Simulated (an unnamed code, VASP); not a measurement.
**BaF2 (Frankdicksonite): VASP beside the unnamed code**

Wanted: the spread between two codes on one cell, functional and k mesh. The cell is a member of a volume series, scaled by 1.015 from a relaxed one, so a pressure remains.

Method: plane waves, with VASP 6.6.1 beside it; single point at LDA, in the unnamed code.

### 1. Starting point

It takes space group Fm-3m (No. 225, cubic). The conventional cell has a = 6.120 Å, b = 6.120 Å, c = 6.120 Å, α = 90.00°, β = 90.00°, γ = 90.00°. Ba has 8 F at 2.65 Å nearest. Nearest to F lie 4 Ba at 2.65 Å. Farther neighbours and most contacts between anions are not listed.

Structure file:

```xyz
3
Lattice="0.0000 3.0601 3.0601 3.0601 0.0000 3.0601 3.0601 3.0601 0.0000" Properties=species:S:1:pos:R:3 pbc="T T T"
Ba    0.0000    0.0000    0.0000
F     4.5902    4.5902    4.5902
F     1.5301    1.5301    1.5301
```

### 2. VASP: single point, LDA

With cell and atoms fixed, the geometry can't cause a difference; cores, projectors, grids and the points listed under the comparison can.

Lines of VASP's logs that name or quote its potential files are left out.

The input asks for a relaxation, which ended at its first step since no free force or stress exceeded the threshold; so it serves as a single point.

INCAR

```
SYSTEM = BaF2
PREC = Accurate
ENCUT = 560
EDIFF = 1E-06
NELM = 100
ISMEAR = 0
SIGMA = 0.03
LREAL = .FALSE.
ALGO = Normal
GGA = CA
NBANDS = 18
LORBIT = 11
LWAVE = .FALSE.
LCHARG = .FALSE.
KPAR = 4
IBRION = 2
NSW = 30
ISIF = 4
EDIFFG = -0.01
```

POSCAR

```
BaF2
1.0
    0.0000000000      3.0601075338      3.0601075338
    3.0601075338      0.0000000000      3.0601075338
    3.0601075338      3.0601075338      0.0000000000
Ba F
1 2
Direct
    0.0000000000      0.0000000000      0.0000000000
    0.7500000000      0.7500000000      0.7500000000
    0.2500000000      0.2500000000      0.2500000000
```

KPOINTS

```
Automatic mesh
0
Gamma
6 6 6
0 0 0
```

The projector-augmented-wave data sets are Ba_sv and F (LDA family, release 64).

Command:

```sh
$ mpirun -np 4 vasp_std
```

Numbers of over 12 decimals in the logs are rounded to 6 here.

The program printed:

```text
[banner, memory and clock lines left out]
running    4 mpi-ranks, on    1 nodes
 distrk:  each k-point on    1 cores,    4 groups
 distr:  one band on    1 cores,    1 groups

 POSCAR found type information on POSCAR BaF
 POSCAR found :  2 types and       3 ions
 LDA part: xc-table for (Slater(with rela. corr.)+CA(PZ))
 , standard interpolation
 POSCAR, INCAR and KPOINTS ok, starting setup
 FFT: planning ... GRIDC
 FFT: planning ... GRID_SOFT
 FFT: planning ... GRID
 WAVECAR not read
 entering main loop
       N       E                     dE             d eps       ncg     rms          rms(c)
DAV:   1     0.152072879506E+03    0.15207E+03   -0.13969E+04   576   0.135E+03
DAV:   2    -0.133077491761E+02   -0.16538E+03   -0.16136E+03   728   0.282E+02
DAV:   3    -0.202229922451E+02   -0.69152E+01   -0.68951E+01   722   0.592E+01
DAV:   4    -0.203411185117E+02   -0.11813E+00   -0.11807E+00   742   0.687E+00
DAV:   5    -0.203443679315E+02   -0.32494E-02   -0.32493E-02   726   0.825E-01    0.850E+00
DAV:   6    -0.187079901552E+02    0.16364E+01   -0.73882E+00   594   0.216E+01    0.463E+00
DAV:   7    -0.186560224294E+02    0.51968E-01   -0.30438E-01   622   0.424E+00    0.231E+00
DAV:   8    -0.186239282526E+02    0.32094E-01   -0.51636E-02   678   0.226E+00    0.301E-01
DAV:   9    -0.186249694901E+02   -0.10412E-02   -0.86673E-03   770   0.576E-01    0.122E-01
DAV:  10    -0.186258457418E+02   -0.87625E-03   -0.14692E-03   598   0.278E-01    0.467E-02
DAV:  11    -0.186258012432E+02    0.44499E-04   -0.23043E-04   670   0.113E-01    0.177E-02
DAV:  12    -0.186258080553E+02   -0.68121E-05   -0.29071E-05   622   0.377E-02    0.101E-02
DAV:  13    -0.186258051053E+02    0.29500E-05   -0.12800E-05   682   0.237E-02    0.224E-03
DAV:  14    -0.186258050971E+02    0.82009E-08   -0.34278E-07   358   0.486E-03
   1 F= -.18625805E+02 E0= -.18625805E+02  d E =-.186258E+02
 curvature:   0.00 expect dE= 0.000E+00 dE for cont linesearch  0.000E+00
 trial: gam= 0.00000 g(F)=  0.143E-49 g(S)=  0.499E-37 ort = 0.000E+00 (trialstep = 0.100E+01)
 search vector abs. value=  0.100E-09
 reached required accuracy - stopping structural energy minimisation
```

From OUTCAR (step 2):

```text
ion  position               nearest neighbor table
   1  0.000  0.000  0.000-   2 2.65   2 2.65   2 2.65   2 2.65   3 2.65   3 2.65   3 2.65   3 2.65

  LATTYP: Found a face centered cubic cell.
 ALAT       =     6.1202150676

 Subroutine GETGRP returns: Found 48 space group operations
 (whereof 48 operations were pure point group operations)

The static configuration has the point symmetry O_h .

 Found     16 irreducible k-points:

   k-points           NKPTS =     16   k-points in BZ     NKDIM =     16   number of bands    NBANDS=     18

   dimension x,y,z NGX =    36 NGY =   36 NGZ =   36
   dimension x,y,z NGXF=    72 NGYF=   72 NGZF=   72

   ENCUT  =  560.0 eV  41.16 Ry    6.42 a.u.   8.35  8.35  8.35*2*pi/ulx,y,z

   NELECT =      24.0000    total number of electrons

 k-points in reciprocal lattice and weights: Automatic mesh
   0.00000000  0.00000000  0.00000000       0.005
   0.16666667  0.00000000  0.00000000       0.037
   0.33333333  0.00000000  0.00000000       0.037
   0.50000000  0.00000000  0.00000000       0.019
   0.16666667  0.16666667  0.00000000       0.028
   0.33333333  0.16666667  0.00000000       0.111
   0.50000000  0.16666667  0.00000000       0.111
  -0.33333333  0.16666667  0.00000000       0.111
  -0.16666667  0.16666667  0.00000000       0.056
[...]
-0.33333333  0.33333333  0.16666667       0.111
  -0.33333333  0.50000000  0.16666667       0.056

 average (electrostatic) potential at core
       1 -36.0969       2 -77.4079       3 -77.4079

 E-fermi :  -2.1383

 k-point     1 :       0.0000    0.0000    0.0000
  band No.  band energies     occupation
    ...
      8      -3.9769      2.00000
      9      -3.9769      2.00000
     10      -2.4048      2.00000
     11      -2.4048      2.00000
     12      -2.4048      2.00000
     13       4.2508      0.00000
     14       6.9104      0.00000
     15       6.9104      0.00000
     16       9.3318      0.00000
     17       9.3318      0.00000
    ...

 k-point     2 :       0.1667    0.0000    0.0000
  band No.  band energies     occupation
    ...
      8      -3.8506      2.00000
      9      -3.6525      2.00000
     10      -2.6065      2.00000
     11      -2.4398      2.00000
     12      -2.4398      2.00000
     13       4.8746      0.00000
     14       6.8936      0.00000
     15       6.8936      0.00000
     16       8.9983      0.00000
     17       9.3573      0.00000
    ...

 k-point     3 :       0.3333    0.0000    0.0000
  band No.  band energies     occupation
    ...
      8      -3.6276      2.00000
      9      -3.0236      2.00000
     10      -2.8950      2.00000
     11      -2.4743      2.00000
     12      -2.4743      2.00000
     13       6.0234      0.00000
     14       6.8925      0.00000
     15       6.8925      0.00000
     16       8.2044      0.00000
     17       9.4537      0.00000
    ...

  Total       -0.3648990     -0.3648990     -0.3648990      0.0000000      0.0000000     -0.0000000
  in kB      -10.2010107    -10.2010107    -10.2010107      0.0000000      0.0000000     -0.0000000
  external PRESSURE =     -10.2010107 kB  Pullay stress =       0.0000000 kB

  energy-cutoff  :      560.00
  volume of cell :       57.31
      direct lattice vectors                 reciprocal lattice vectors
     0.000000000  3.060107534  3.060107534    -0.163392951  0.163392951  0.163392951
     3.060107534  0.000000000  3.060107534     0.163392951 -0.163392951  0.163392951
     3.060107534  3.060107534  0.000000000     0.163392951  0.163392951 -0.163392951

 POSITION                                       TOTAL-FORCE (eV/Angst)
 -----------------------------------------------------------------------------------
      0.00000      0.00000      0.00000        -0.000000      0.000000     -0.000000
      4.59016      4.59016      4.59016         0.000000      0.000000     -0.000000
      1.53005      1.53005      1.53005        -0.000000     -0.000000      0.000000
 -----------------------------------------------------------------------------------
    total drift:                                0.000000      0.000000      0.000000

  FREE ENERGIE OF THE ION-ELECTRON SYSTEM (eV)
  ---------------------------------------------------
  free  energy   TOTEN  =       -18.6258050971 eV

  energy  without entropy=      -18.6258050971  energy(sigma->0) =      -18.62580510

 reached required accuracy - stopping structural energy minimisation

 total charge
# of ion       s       p       d       tot
------------------------------------------
    1        1.998   5.637   0.259   7.894
    2        1.724   4.342   0.000   6.066
    3        1.724   4.342   0.000   6.066
--------------------------------------------------
tot          5.446  14.321   0.259  20.026

[... 3 further parts left out ...]
```

CONTCAR:

```
BaF2
   1.00000000000000
     0.0000000000000000    3.0601075338000001    3.0601075338000001
     3.0601075338000001    0.0000000000000000    3.0601075338000001
     3.0601075338000001    3.0601075338000001    0.0000000000000000
  Ba              F
     1     2
Direct
     0.0000000000000000    0.0000000000000000    0.0000000000000000
     0.7500000000000000    0.7500000000000000    0.7500000000000000
     0.2500000000000000    0.2500000000000000    0.2500000000000000
```

Harder data sets than Ba_sv exist (the GW ones), and pressures, volumes and forces can shift noticeably with them. The run keeps the 48 symmetry operations of its start, so it cannot find a distortion of lower symmetry.

### 3. The unnamed code: single point, LDA

The unnamed code runs on its default PAW (the set named soft_2) files.

The same cell, functional (in two slightly different forms), mesh and smearing now go to the unnamed code, which takes its cutoff from its data sets.

input.yaml

```yaml
crystal:
  lattice:
    - [0.0, 3.06010753, 3.06010753]
    - [3.06010753, 0.0, 3.06010753]
    - [3.06010753, 3.06010753, 0.0]
  atoms:
    - { symbol: Ba, position: [0.0, 0.0, 0.0] }
    - { symbol: F, position: [0.75, 0.75, 0.75] }
    - { symbol: F, position: [0.25, 0.25, 0.25] }
hamiltonian:
  xc: lda
  pseudopotentials: { kind: paw }
kpoints:
  mp_grid: { grid: [6, 6, 6] }
scf:
  occupations: { method: gaussian, width: 0.03 }
  n_extra_bands: 4
output:
  forces: true
  stress: true
  eigenvalues: true
```

Command:

```sh
$ dft run input.yaml --threads 2 --pin off --max-ram 4608MiB --backend cpu --events-out ev --progress --plain --runs-dir out
```

The program printed:

```text
scf.n_extra_bands = 4 over 12 filled bands (N_el = 24.0): the run solves 16 bands
Engine: dft, x86_64-unknown-linux-gnu
Pseudopotentials: kind: paw
Pseudopotential: Ba, paw, valence charge 10, recommended cutoff 420 eV (normal), Ba.paw
Pseudopotential: F, paw, valence charge 7, recommended cutoff 420 eV (normal), F.paw
Functional definition: SPW92
  exchange = slater_x
  correlation = pw_c
Crystal: 3 atoms, lattice volume = 57.311 Å³
Basis set: ecut = 420 eV, 1139 PW (Γ)
Bands: 16, of which v1, the nominal top of the filled ones, is band 12 counted from 1 (11 counted from 0)
Symmetry: 48 space group operations
Space group: Fm-3m (ITA 225), of the structure as read, at distance tolerance 3.9e-5 Å
k-points: 16 of 216
Non-local potential: Ba, projectors of the file, l = 0: 3, l = 1: 2, l = 2: 2, l = 3: 2
Non-local potential: F, projectors of the file, l = 0: 2, l = 1: 2, l = 2: 1
PAW form: soft (Blöchl's): semilocal exchange-correlation on the pseudo side does not see the compensation charge
PAW frozen core: Ba, regenerated for the run's functional, and the local potential with it (the file was generated under x = pbe(κ = 0.804, μ = 0.219515), c = pbe(β = 0.066725))
PAW frozen core: F, regenerated for the run's functional, and the local potential with it (the file was generated under x = pbe(κ = 0.804, μ = 0.219515), c = pbe(β = 0.066725))
PAW one-centre angular grid: Ba, 194 points (default); XC on 64 Gauss nodes
PAW one-centre angular grid: F, 110 points (default); XC on 64 Gauss nodes
Initial density: superposition of atomic densities (neutral atoms: chi_scale 0, normalization atom), corrected by the library's trained network
Initial wavefunctions: pseudopotential atomic-orbital guess
Functional: x = slater, c = lda
SCF iter   1: F=—  HF=-7373.366028 eV  |F-HF|=—  |Δ(HF+E_count)|=         —  Δρ=1.65e-2  dr2=1.17e-1  ethr=1.77e-3  ⟨swp⟩=7.7  Hψ=1782  notcnv=0
preconditioner: auto → none  [insulator: Δε(μ)=6.370 eV  Ē_g=16.511 eV  σ=0.030 eV  W_gap=1.00  n_scr=14 (ndim 8)  ℏωp=24.0 eV  f_vac=0.129  D(μ)=0.00/eV (n_scr^D=0)  ε∞_Penn≈3.1]
SCF iter   2: F=—  HF=-7373.345530 eV  |F-HF|=—  |Δ(HF+E_count)|=   2.05e-2  Δρ=1.13e-2  dr2=4.06e-2  ethr=4.89e-4  ⟨swp⟩=2.9  Hψ=646  notcnv=0
SCF iter   3: F=—  HF=-7373.333520 eV  |F-HF|=—  |Δ(HF+E_count)|=   1.20e-2  Δρ=1.44e-3  dr2=5.46e-4  ethr=1.69e-4  ⟨swp⟩=2.4  Hψ=448  notcnv=0
SCF iter   4: F=—  HF=-7373.333353 eV  |F-HF|=—  |Δ(HF+E_count)|=   1.67e-4  Δρ=1.64e-4  dr2=6.09e-6  ethr=2.28e-6  ⟨swp⟩=2.1  Hψ=539  notcnv=0
SCF iter   5: F=—  HF=-7373.333350 eV  |F-HF|=—  |Δ(HF+E_count)|=   3.41e-6  Δρ=8.15e-6  dr2=2.19e-8  ethr=2.54e-8  ⟨swp⟩=2.1  Hψ=420  notcnv=0
SCF iter   6: F=-7373.333350 eV  HF=-7373.333350 eV  |F-HF|=2.38e-10  |Δ(HF+E_count)|=   1.03e-9  Δρ=2.67e-6  dr2=1.53e-9  ethr=9.13e-11  ⟨swp⟩=2.8  Hψ=1121  notcnv=0
SCF 1 converged in 6 iterations: F = -7373.333350 eV  dr2 = 1.53e-9
  greatest PAW one-centre occupation: 0.956 electrons in one spin orbital (limit 2), on the Ba atom at site 0 (counted from 0), in its partial waves of l = 0
SCF converged after 6 iterations
Free energy (F): -7373.333350 eV
Harris-Foulkes:  -7373.333350 eV  (|F-HF|=2.38e-10)
Internal energy: -7373.333350 eV  (E = F + TS)
E sigma→0 (E₀):  -7373.333350 eV
Fermi energy:    6.368742 eV
--- Per-component energies (eV) ---
  E_band       = -100.520893
  E_kinetic    = 580.819551
  E_local      = -1522.088992  (includes V_loc(G=0)·N_el)
  E_nonlocal   = 211.340044
  E_hartree    = 570.966993
  E_xc         = -324.719986
  E_vxc        = -340.147884  (∫ρ·V_xc dr)
  E_paw        = -5432.441008  (= ΣΔE_a)
  E_vpaw       = -172.382204  (= ΣTr[D̂ρ^β])
  E_aug_tail   = 0.004013  (compensation charges beyond the density's cutoff)
  E_ewald      = -1457.722984
  E_core_change = 0.509019  (= ΣΔE_core)
  E_smearing   = -0.000000  (= −TS)
  E_closure    = 0.000000  (closes the sum)
  Σ components = -7373.333350   (vs F -7373.333350, Δ=0.00e0)
--- Forces (eV/Å), atoms counted from 1 ---
  atom   1  Ba    -0.00000000     0.00000000    -0.00000000
  atom   2  F      0.00000000    -0.00000000    -0.00000000
  atom   3  F      0.00000000     0.00000000     0.00000000
  max |Σ_I F_I| component: 1.62e-17 eV/Å
--- Stress (GPa, compression-positive) ---
       -2.458607      -0.000000       0.000000
        0.000000      -2.458607       0.000000
        0.000000       0.000000      -2.458607
  P = ⅓ Tr σ = -2.4586 GPa (-24.586 kbar)
--- Band table (eV; the first three rows and the last of 16) ---
  k-point 0: bands = [... 8 lower, 1.4214, 2.9447, 2.9447, 2.9447, 9.6923, 12.3989, 12.3989, 14.7939]
  k-point 1: bands = [... 8 lower, 1.7366, 2.7540, 2.9156, 2.9156, 10.3133, 12.3661, 12.3661, 14.4280]
  k-point 2: bands = [... 8 lower, 2.3463, 2.4814, 2.8862, 2.8862, 11.4313, 12.3599, 12.3599, 13.4984]
  k-point 15: bands = [... 8 lower, 2.6772, 2.6907, 2.7372, 2.8191, 10.3946, 12.6600, 13.2571, 13.8451]
```

Elapsed: 0.67 s, on 2 threads of Intel Xeon Platinum 8488C (Sapphire Rapids), shared host; peak memory 0.33 GiB.

The run ends at a pressure of -2.46 GPa.

### 4. Differences

Known differences besides the PAW data sets themselves: the two LDA forms differ slightly; the cutoff is 420 eV in the unnamed code and 560 eV in VASP; the unnamed code makes its cores anew for this functional, VASP keeps those of its LDA data sets. Total energies have different zeros and are not compared.

Both answers:

| quantity | unnamed code | VASP | difference |
| --- | --- | --- | --- |
| pressure (GPa) | -2.46 | -1.02 | -1.44 |
| gap on the k mesh (eV) | 6.647 | 6.568 | +0.080 |

The unnamed code's pressure holds a Pulay correction of 0.58 GPa; VASP's holds none.

### 5. Further runs

The difference is large enough to ask for its cause, so further runs change the set-up of one program at a time, as the table lists.

| run | difference in pressure (GPa) |
| --- | --- |
| as above | -1.4 |
| cores kept as stored, as VASP does, whose cores stay as stored | -1.4 |
| unnamed code's all-electron LAPW method | -1.4 |
| unnamed code's larger PAW set (cutoff 1300 eV) | -1.4 |
| norm-conserving potentials (cutoff 1143 eV) | -1.6 |

Wall times of the further runs, in the table's order: the unnamed code 0.89 s, the unnamed code 3.9 s, the unnamed code 2.5 s and the unnamed code 2.6 s, on 2 threads of Intel Xeon Platinum 8488C (Sapphire Rapids), shared host.

### 6. VASP: single point, LDA

With cell and atoms fixed, the geometry can't cause a difference; cores, projectors, grids and the points listed under the comparison can. The cell compared in this pair holds 54.77 Å³, against 57.31 Å³ for the pair before.

The input asks for a relaxation, which ended at its first step since no free force or stress exceeded the threshold; so it serves as a single point.

Changes to INCAR since step 2:

```diff
@@ -3,3 +3,3 @@
 ENCUT = 560
-EDIFF = 1E-06
+EDIFF = 1E-07
 NELM = 100
@@ -16,4 +16,4 @@
 IBRION = 2
-NSW = 30
+NSW = 50
 ISIF = 4
-EDIFFG = -0.01
+EDIFFG = -0.002
```

POSCAR

```
BaF2
1.0
    0.0000000000      3.0141989816      3.0141989816
    3.0141989816      0.0000000000      3.0141989816
    3.0141989816      3.0141989816      0.0000000000
Ba F
1 2
Direct
    0.0000000000      0.0000000000      0.0000000000
    0.7500000000      0.7500000000      0.7500000000
    0.2500000000      0.2500000000      0.2500000000
```

KPOINTS is that of step 2.

Command:

```sh
$ mpirun -np 4 vasp_std
```

The program printed:

```text
[... set-up lines as in an earlier step ...]
 entering main loop
       N       E                     dE             d eps       ncg     rms          rms(c)
DAV:   1     0.148771937064E+03    0.14877E+03   -0.13862E+04   576   0.134E+03
DAV:   2    -0.130389097334E+02   -0.16181E+03   -0.15774E+03   722   0.277E+02
DAV:   3    -0.201739832545E+02   -0.71351E+01   -0.71130E+01   728   0.596E+01
DAV:   4    -0.203139485145E+02   -0.13997E+00   -0.13986E+00   708   0.789E+00
[...]
DAV:  12    -0.186131612521E+02    0.22267E-05   -0.74709E-05   678   0.609E-02    0.943E-03
DAV:  13    -0.186131597862E+02    0.14659E-05   -0.74327E-06   650   0.204E-02    0.850E-04
DAV:  14    -0.186131597984E+02   -0.12194E-07   -0.17493E-07   610   0.354E-03
   1 F= -.18613160E+02 E0= -.18613160E+02  d E =-.186132E+02
[...]
reached required accuracy - stopping structural energy minimisation
```

Parts of OUTCAR (step 6):

```text
  Total        0.8007263      0.8007263      0.8007263      0.0000000      0.0000000      0.0000000
  in kB       23.4233446     23.4233446     23.4233446      0.0000000      0.0000000      0.0000000
  external PRESSURE =      23.4233446 kB  Pullay stress =       0.0000000 kB

 POSITION                                       TOTAL-FORCE (eV/Angst)
 -----------------------------------------------------------------------------------
      0.00000      0.00000      0.00000         0.000000     -0.000000     -0.000000
      4.52130      4.52130      4.52130        -0.000000     -0.000000     -0.000000
      1.50710      1.50710      1.50710        -0.000000      0.000000      0.000000
 -----------------------------------------------------------------------------------
    total drift:                                0.000000      0.000000      0.000000

  FREE ENERGIE OF THE ION-ELECTRON SYSTEM (eV)
  ---------------------------------------------------
  free  energy   TOTEN  =       -18.6131597984 eV

  energy  without entropy=      -18.6131597984  energy(sigma->0) =      -18.61315980

[... 2 parts as in an earlier step ...]

[... 2 further parts left out ...]
[key lines of the parts left out:]
E-fermi :  -1.8975
```

### 7. The unnamed code: single point, LDA

The same cell, functional (in two slightly different forms), mesh and smearing now go to the unnamed code, which takes its cutoff from its data sets.

The cell is a member of a volume series, scaled by 0.97 from a relaxed one, so a pressure remains.

input.yaml, the sections that differ from step 3:

```yaml
crystal:
  lattice:
    - [0.0, 3.01419898, 3.01419898]
    - [3.01419898, 0.0, 3.01419898]
    - [3.01419898, 3.01419898, 0.0]
  atoms:
    - { symbol: Ba, position: [0.0, 0.0, 0.0] }
    - { symbol: F, position: [0.75, 0.75, 0.75] }
    - { symbol: F, position: [0.25, 0.25, 0.25] }
output:
  forces: true
  stress: true
  eigenvalues: true
  write_density: true
  write_potential: true
  elf: true
  volumetric_format: npy
# hamiltonian, kpoints, scf: as in step 3
```

Command:

```sh
$ dft run input.yaml --threads 2 --pin off --max-ram 4608MiB --backend cpu --events-out ev --progress --plain --runs-dir out
```

The program printed:

```text
[...]
Crystal: 3 atoms, lattice volume = 54.770 Å³
Basis set: ecut = 420 eV, 1067 PW (Γ)
Bands: 16, of which v1, the nominal top of the filled ones, is band 12 counted from 1 (11 counted from 0)
Symmetry: 48 space group operations
[...]
k-points: 16 of 216
[...]
P = ⅓ Tr σ = 0.5841 GPa (5.841 kbar)
--- Band table (eV; the first three rows and the last of 16) ---
  k-point 0: bands = [... 8 lower, 1.7183, 3.3705, 3.3705, 3.3705, 10.3423, 13.0157, 13.0157, 15.6258]
  k-point 1: bands = [... 8 lower, 2.0747, 3.1700, 3.3447, 3.3447, 10.9829, 12.9850, 12.9850, 15.2385]
  k-point 2: bands = [... 8 lower, 2.7407, 2.9054, 3.3339, 3.3339, 12.0996, 12.9876, 12.9876, 14.2202]
  k-point 15: bands = [... 8 lower, 3.0771, 3.0915, 3.2104, 3.2119, 10.9168, 13.3752, 13.9343, 14.6160]
[key lines of the parts left out:]
SCF converged after 6 iterations
Free energy (F): -7373.348983 eV
Fermi energy:    6.923155 eV
```

Run time: 0.88 s. Hardware: 2 threads; peak memory 0.33 GiB; 1.1 s of CPU time.

The run ends at a pressure of 0.58 GPa.

### 8. Side by side

Compared:

| quantity | unnamed code | VASP | difference |
| --- | --- | --- | --- |
| pressure (GPa) | 0.58 | 2.34 | -1.76 |
| gap on the k mesh (eV) | 6.839 | 6.759 | +0.080 |

The unnamed code's pressure holds a Pulay correction of 0.62 GPa; VASP's holds none.

[end of part 1 of 2]

[Lines on the potential files, build, host, timing and source positions are cut from VASP's logs without a mark.]

[Logs are printed without paths, hosts, clocks, repeated set-up lines and the standing remarks that a program may print on its own settings, such as how far it seeks lower states.]

[Hosts, paths, dates, database ids (printed as entryN), source tags and the programs' standing remarks are cut or masked in the printed files.]
